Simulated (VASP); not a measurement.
# Bi (P6_3/mmc) in VASP: further runs

Bi is run at these levels: PBEsol; tasks: single point, relaxation of cell and atoms.

All numbers are computed with VASP 6.6.1; they aren't measurements. Logs are shortened: lines on timing, memory, paths and dates and some standing lists are left out, and cuts for length are marked.

## Step 1: The cell of the first run

Symmetry: P6_3/mmc, No. 194, hexagonal system. Conventional cell: a = 4.282 Å, b = 4.282 Å, c = 4.198 Å, α = 90.00°, β = 90.00°, γ = 120.00°. Within 4.3 Å of Bi (site symmetry -6m2) lie 14 Bi at 3.24 to 4.28 Å.

This isn't the form of Bi at room conditions, which is rhombohedral.

## Step 2: Single point, PBEsol

Input file INCAR:

```
SYSTEM = Bi
ALGO = Fast ; EDIFF = 1E-7
ENCUT = 520 ; GGA = PS
ISIF = 2 ; ISMEAR = 1
LASPH = .TRUE. ; LCHARG = .FALSE.
LREAL = .FALSE. ; LWAVE = .FALSE.
NBANDS = 22 ; NELM = 100
PREC = Accurate ; SIGMA = 0.2
```

Input file KPOINTS:

```
k-points
0
G
  15 15 12
  0 0 0
```

Input file POSCAR:

```
Bi
1.0
    4.2822342005      0.0000000000      0.0000000000
   -2.1411171003      3.7085236026      0.0000000000
    0.0000000000      0.0000000000      4.1976914807
Bi
2
Direct
    0.3333333333      0.6666666667      0.2500000000
    0.6666666667      0.3333333333      0.7500000000
```

Potentials or basis: VASP PAW PBE potentials, release 64 (Bi_d).

Launch:

```console
$ cat potpaw_PBE.64/Bi_d/POTCAR > POTCAR
$ mpirun -np 1 vasp_std > vasp.out
```

OUTCAR:

```text
SYSTEM = Bi
   EDIFF = 1E-7
   ENCUT = 520
   GGA = PS
   ISIF = 2
   ISMEAR = 1
   LASPH = .TRUE.
   LREAL = .FALSE.
   NELM = 100
   PREC = Accurate

 ion  position               nearest neighbor table
   1  0.333  0.667  0.250-   2 3.24   2 3.24   2 3.24   2 3.24   2 3.24   2 3.24
   2  0.667  0.333  0.750-   1 3.24   1 3.24   1 3.24   1 3.24   1 3.24   1 3.24

  LATTYP: Found a hexagonal cell.
 ALAT       =     4.2822342005
 C/A-ratio  =     0.9802573339

  Lattice vectors:

 A1 = (   4.2822342005,   0.0000000000,   0.0000000000)
 A2 = (  -2.1411171003,   3.7085236026,   0.0000000000)
 A3 = (   0.0000000000,   0.0000000000,   4.1976914807)

Analysis of symmetry for initial positions (statically):
=====================================================================
 Subroutine PRICEL returns:
 Original cell was already a primitive cell.

 Routine SETGRP: Setting up the symmetry group for a
 hexagonal supercell.

 Subroutine GETGRP returns: Found 24 space group operations
 (whereof 12 operations were pure point group operations)
 out of a pool of 24 trial point group operations.

The static configuration has the point symmetry D_3d.
 The point group associated with its full space group is D_6h.

Analysis of symmetry for dynamics (positions and initial velocities):
=====================================================================
 Subroutine PRICEL returns:
 Original cell was already a primitive cell.

 Routine SETGRP: Setting up the symmetry group for a
 hexagonal supercell.

 Subroutine GETGRP returns: Found 24 space group operations
 (whereof 12 operations were pure point group operations)
 out of a pool of 24 trial point group operations.

The dynamic configuration has the point symmetry D_3d.
 The point group associated with its full space group is D_6h.

 Subroutine INISYM returns: Found 24 space group operations
 (whereof 12 operations are pure point group operations),
 and found     1 'primitive' translations

----------------------------------------------------------------------------------------

                                     Primitive cell

  volume of cell :      66.6626

  direct lattice vectors                    reciprocal lattice vectors
     4.282234200  0.000000000  0.000000000     0.233522959  0.134824543  0.000000000
    -2.141117100  3.708523603  0.000000000     0.000000000  0.269649086  0.000000000
     0.000000000  0.000000000  4.197691481     0.000000000  0.000000000  0.238226179

  length of vectors
     4.282234200  4.282234201  4.197691481     0.269649086  0.269649086  0.238226179

  position of ions in fractional coordinates (direct lattice)
     0.333333333  0.666666667  0.250000000
     0.666666667  0.333333333  0.750000000

  ion indices of the primitive-cell ions
   primitive index   ion index
                 1           1
                 2           2

----------------------------------------------------------------------------------------

 KPOINTS: k-points

Automatic generation of k-mesh.
 Grid dimensions read from file:
 generate k-points for:   15   15   12

 Generating k-lattice:

  Cartesian coordinates                     Fractional coordinates (reciprocal lattice)
     0.015568197  0.008988303  0.000000000     0.066666667  0.000000000  0.000000000
     0.000000000  0.017976606  0.000000000     0.000000000  0.066666667  0.000000000
     0.000000000  0.000000000  0.019852182     0.000000000  0.000000000  0.083333333

  Length of vectors
     0.017976606  0.017976606  0.019852182

  Shift w.r.t. Gamma in fractional coordinates (k-lattice)
     0.000000000  0.000000000  0.000000000

 Subroutine IBZKPT returns following result:
 ===========================================

 Found    189 irreducible k-points:

 Following reciprocal coordinates:
            Coordinates               Weight
  0.000000  0.000000  0.000000      1.000000
  0.066667  0.000000  0.000000      6.000000
  0.133333 -0.000000  0.000000      6.000000
  0.200000  0.000000  0.000000      6.000000
  0.266667 -0.000000  0.000000      6.000000
  0.333333 -0.000000  0.000000      6.000000
[... 16 lines left out ...]
  0.333333  0.200000  0.000000     12.000000
  0.400000  0.200000  0.000000      6.000000
 [... further k-points ...]
   k-points           NKPTS =    189   k-points in BZ     NKDIM =    189   number of bands    NBANDS=     22
   number of dos      NEDOS =    301   number of ions     NIONS =      2
   total plane-waves  NPLWV =  32768
   dimension x,y,z NGX =    32 NGY =   32 NGZ =   32
   dimension x,y,z NGXF=    64 NGYF=   64 NGZF=   64
   ions per type =               2
   NGX,Y,Z   is equivalent  to a cutoff of  12.42, 12.42, 12.67 a.u.
   NGXF,Y,Z  is equivalent  to a cutoff of  24.85, 24.85, 25.35 a.u.
 SYSTEM =  Bi
   PREC   = accura    normal or accurate (medium, high low for compatibility)
   ISTART =      0    job   : 0-new  1-cont  2-samecut
   ICHARG =      2    charge: 1-file 2-atom 10-const
   ISPIN  =      1    spin polarized calculation?
   LNONCOLLINEAR =      F non collinear calculations
   LSORBIT =      F    spin-orbit coupling
   LASPH  =      T    aspherical Exc in radial PAW
   ENCUT  =  520.0 eV  38.22 Ry    6.18 a.u.   7.96  7.96  7.80*2*pi/ulx,y,z
   NELM   =    100;   NELMIN=  2; NELMDL= -5     # of ELM steps
   EDIFF  = 0.1E-06   stopping-criterion for ELM
   LREAL  =      F    real-space projection
   EDIFFG = 0.1E-05   stopping-criterion for IOM
   NSW    =      0    number of steps for IOM
   IBRION =     -1    ionic relax: 0-MD 1-quasi-New 2-CG
   NFREE  =      0    steps in history (QN), initial steepest desc. (CG)
   ISIF   =      2    stress and relaxation
   ISYM   =      2    0-nonsym 1-usesym 2-fastsym
   POTIM  = 0.5000    time-step for ionic-motion
   TEBEG  =    0.0;   TEEND  =   0.0 temperature during run
   PSTRESS=    0.0 pullay stress
   NELECT =      30.0000    total number of electrons
   NUPDOWN=      -1.0000    fix difference up-down
   EMIN   =  10.00;   EMAX   =-10.00  energy-range for DOS
   EFERMI =   0.00;   METHOD = LEGACY
   ISMEAR =     1;   SIGMA  =   0.20  broadening in eV -4-tet -1-fermi 0-gaus
   EFERMI_NEDOS =   21; number of points for ismear=-14 and -15
   IALGO  =     68    algorithm
   IMIX   =      4    mixing-type and parameters
     AMIX     =   0.40;   BMIX     =  1.00
     AMIX_MAG =   1.60;   BMIX_MAG =  1.00
  volume/ion in A,a.u.               =      33.33       224.93
  Fermi-wavevector in a.u.,A,eV,Ry     =   1.254550  2.370755 21.414146  1.573895
  Thomas-Fermi vector in A             =   2.388349
   LORBIT       =      0    0 simple, 1 ext, 2 COOP (PROOUT), +10 PAW based schemes
   GGA     = PS    functional components
   LHFCALC =     F    Hartree Fock is set to
   AEXX    =    0.0000 exact exchange contribution
   IVDW    =     0    specifies the selected vdW correction
   LEPSILON=     F    determine dielectric tensor
   LRPA    =     F    only Hartree local field effects (RPA)
 non-spin polarized calculation
 RMM-DIIS sequential band-by-band and
 Methfessel and Paxton  Order N= 1 SIGMA  =   0.20
  energy-cutoff  :      520.00
  volume of cell :       66.66
 maximum number of plane-waves:      1812
 NGX is ok and might be reduce to    32
   NGX = 15   NGY = 15   NGZ = 15

 number of electron      30.0000005 magnetization

 Free energy of the ion-electron system (eV)
  ---------------------------------------------------
  ext. energy  EPLUGINS =         0.00000000
  ---------------------------------------------------
  free energy    TOTEN  =        -8.41372552 eV

  energy without entropy =       -8.41400261  energy(sigma->0) =       -8.41381788

 E-fermi :   6.8493     XC(G=0):  -9.9895

 val. band max:        6.8483195903   @ k =   0.0000   0.0000   0.3333
 cond. band min:       6.8614729123   @ k =   0.4667   0.0667   0.0833
 fundamental gap:      0.0131533219
 Fermi energy:         6.8492530150

 k-point     1 :       0.0000    0.0000    0.0000
  band No.  band energies     occupation
      1     -16.0164      2.00000
      2     -16.0164      2.00000
      3     -15.9932      2.00000
      4     -15.8870      2.00000
      5     -15.8870      2.00000
      6     -15.8787      2.00000
[... 14 lines left out ...]
     21      15.8566      0.00000
     22      15.8567      0.00000

 k-point     2 :       0.0667    0.0000    0.0000
  band No.  band energies     occupation
      1     -16.0181      2.00000
      2     -16.0148      2.00000
      3     -15.9927      2.00000
      4     -15.8941      2.00000
      5     -15.8938      2.00000
      6     -15.8726      2.00000
[... 14 lines left out ...]
     21      15.3962      0.00000
     22      15.7598      0.00000

 k-point     3 :       0.1333   -0.0000    0.0000
  band No.  band energies     occupation
      1     -16.0228      2.00000
      2     -16.0102      2.00000
      3     -15.9918      2.00000
      4     -15.9028      2.00000
      5     -15.9023      2.00000
      6     -15.8653      2.00000
[... 14 lines left out ...]
     21      14.7300      0.00000
     22      15.5612      0.00000

 k-point     4 :       0.2000    0.0000    0.0000
  band No.  band energies     occupation
      1     -16.0296      2.00000
      2     -16.0029      2.00000
      3     -15.9914      2.00000
      4     -15.9093      2.00000
      5     -15.9087      2.00000
      6     -15.8600      2.00000
[... 14 lines left out ...]
     21      15.0266      0.00000
     22      15.4224      0.00000

 k-point     5 :       0.2667   -0.0000    0.0000
  band No.  band energies     occupation
      1     -16.0370      2.00000
      2     -15.9938      2.00000
      3     -15.9928      2.00000
      4     -15.9134      2.00000
      5     -15.9118      2.00000
      6     -15.8567      2.00000
[... 14 lines left out ...]
     21      15.4761      0.00000
     22      16.0304      0.00000

 k-point     6 :       0.3333   -0.0000    0.0000
  band No.  band energies     occupation
      1     -16.0437      2.00000
      2     -15.9957      2.00000
      3     -15.9841      2.00000
      4     -15.9164      2.00000
      5     -15.9105      2.00000
      6     -15.8552      2.00000
[... 14 lines left out ...]
     21      15.6082      0.00000
     22      15.8094      0.00000

 k-point     7 :       0.4000    0.0000    0.0000
  band No.  band energies     occupation
      1     -16.0488      2.00000
      2     -15.9988      2.00000
      3     -15.9755      2.00000
      4     -15.9183      2.00000
      5     -15.9073      2.00000
      6     -15.8551      2.00000
[... 324 lines left out ...]
      6     -15.8439      2.00000
[... 14 lines left out ...]
     21      15.1851      0.00000
     22      16.3068      0.00000

 k-point    21 :       0.2000    0.2000    0.0000
  band No.  band energies     occupation
      1     -16.0523      2.00000
      2     -15.9846      2.00000
      3     -15.9695      2.00000
      4     -15.9471      2.00000
      5     -15.8900      2.00000
      6     -15.8623      2.00000
[... 14 lines left out ...]
     21      14.6965      0.00000
     22      16.5873      0.00000

 k-point    22 :       0.2667    0.2000    0.0000
  band No.  band energies     occupation
      1     -16.0598      2.00000
      2     -15.9813      2.00000
      3     -15.9529      2.00000
      4     -15.9504      2.00000
      5     -15.9032      2.00000
      6     -15.8483      2.00000
[... 14 lines left out ...]
     21      14.2911      0.00000
     22      17.7214      0.00000

 k-point    23 :       0.3333    0.2000    0.0000
  band No.  band energies     occupation
      1     -16.0649      2.00000
      2     -15.9808      2.00000
      3     -15.9453      2.00000
      4     -15.9382      2.00000
      5     -15.9171      2.00000
      6     -15.8371      2.00000
[... 14 lines left out ...]
     21      14.0467      0.00000
     22      16.1799      0.00000

 k-point    24 :       0.4000    0.2000    0.0000
  band No.  band energies     occupation
      1     -16.0666      2.00000
      2     -15.9812      2.00000
      3     -15.9385      2.00000
      4     -15.9317      2.00000
      5     -15.9264      2.00000
      6     -15.8440      2.00000
[... 14 lines left out ...]
     21      14.9025      0.00000
     22      15.0660      0.00000

 [... further k-points ...]
[... 5 lines left out ...]
  --------------------------------------------------------------------------------------
  -------------------------------------------------------------------------------------
  Total       -0.0240321     -0.0240321     -0.0218938      0.0000000      0.0000000      0.0000000
  in kB       -0.5775911     -0.5775911     -0.5261996      0.0000000      0.0000000      0.0000000
  external PRESSURE =      -0.5604606 kB  Pullay stress =       0.0000000 kB

 VOLUME and BASIS-vectors are now :
 -----------------------------------------------------------------------------
  energy-cutoff  :      520.00
  volume of cell :       66.66
      direct lattice vectors                 reciprocal lattice vectors
     4.282234200  0.000000000  0.000000000     0.233522959  0.134824543  0.000000000
    -2.141117100  3.708523603  0.000000000     0.000000000  0.269649086  0.000000000
     0.000000000  0.000000000  4.197691481     0.000000000  0.000000000  0.238226179

 POSITION                                       TOTAL-FORCE (eV/Angst)
 -----------------------------------------------------------------------------------
     -0.00000      2.47235      1.04942         0.000000     -0.000000      0.000000
      2.14112      1.23617      3.14827        -0.000000      0.000000      0.000000
 -----------------------------------------------------------------------------------
    total drift:                                0.000000     -0.000000      0.000000

  FREE ENERGIE OF THE ION-ELECTRON SYSTEM (eV)
  ---------------------------------------------------
  free  energy   TOTEN  =        -8.4137255197 eV

  energy  without entropy=       -8.4140026098  energy(sigma->0) =       -8.41381788
```

Run time: 2.5 min. Hardware: 1 thread of Intel Xeon Platinum 8375C at 2.90GHz (Ice Lake), shared host; peak memory 0.33 GiB.

What came out:

| Item | Value |
| --- | --- |
| Free energy | -8.4137 eV |
| Pressure | -0.1 GPa |
| Band gap on the k mesh | zero (bands 15 and 16 overlap by 2.91 eV) |

Caveat: the PAW data sets were made with another functional, which shifts forces and pressure a little; spin-orbit coupling is left out, which moves the levels of the heavy elements.

## Step 3: Relaxation of cell and atoms, PBEsol

Input file INCAR:

```
SYSTEM = Bi
  PREC = Accurate
  ENCUT = 600
  EDIFF = 1E-7
  ISMEAR = 1
  SIGMA = 0.2
  LREAL = .FALSE.
  LASPH = .TRUE.
  NELM = 60
  ALGO = Fast
  ISIF = 3
  LWAVE = .FALSE.
  LCHARG = .FALSE.
  GGA = PS
  IBRION = 2
  NSW = 80
  EDIFFG = -0.001
```

Input file KPOINTS:

```
regular mesh
0
G
  15 15 12
  0 0 0
```

POSCAR is that of step 2.

Potentials or basis: VASP PAW PBE potentials, release 64 (Bi_d).

Launch:

```console
$ cat potpaw_PBE.64/Bi_d/POTCAR > POTCAR
$ mpirun -np 1 vasp_std > vasp.out
```

It took 8.6 min on 1 thread of Intel Xeon Platinum 8375C at 2.90GHz (Ice Lake), shared host; peak memory 0.39 GiB.

It converged, with:

* Free energy: -8.4143 eV
* Relaxed volume: 33.33 Å³/atom
* Relaxed cell: a = 4.282 Å, b = 4.282 Å, c = 4.198 Å, α = 90.00°, β = 90.00°, γ = 120.00°
* Space group after relaxing (to 0.1 Å): P6_3/mmc (No. 194)
* Energy gained by relaxing: 0.0 meV/atom
* Ionic steps: 7
* Pressure after relaxing: 0.0 GPa
* Band gap on the k mesh: zero (bands 15 and 16 overlap by 2.91 eV)

Final structure:
```
Bi
1.0
     4.28202    0.00000    0.00000
    -2.14101    3.70834    0.00000
     0.00000    0.00000    4.19766
Bi
2
Cartesian
  0.0000 2.4722 1.0494
  2.1410 1.2361 3.1482
```

Levels at points of the mesh, in eV from the Fermi level:
```tsv
k point	band 11	band 12	band 13	band 14	band 15	band 16	band 17	band 18	band 19
(0.00, 0.00, 0.00)	-13.39	-7.76	-2.55	-0.91	-0.91	2.26	2.26	3.64	4.89
(0.00, 0.00, 0.50)	-11.35	-11.35	0.24	0.24	0.95	0.95	0.95	0.95	7.03
```

Caveat: the PAW data sets were made with another functional, which shifts forces and pressure a little; spin-orbit coupling is left out, which moves the levels of the heavy elements.
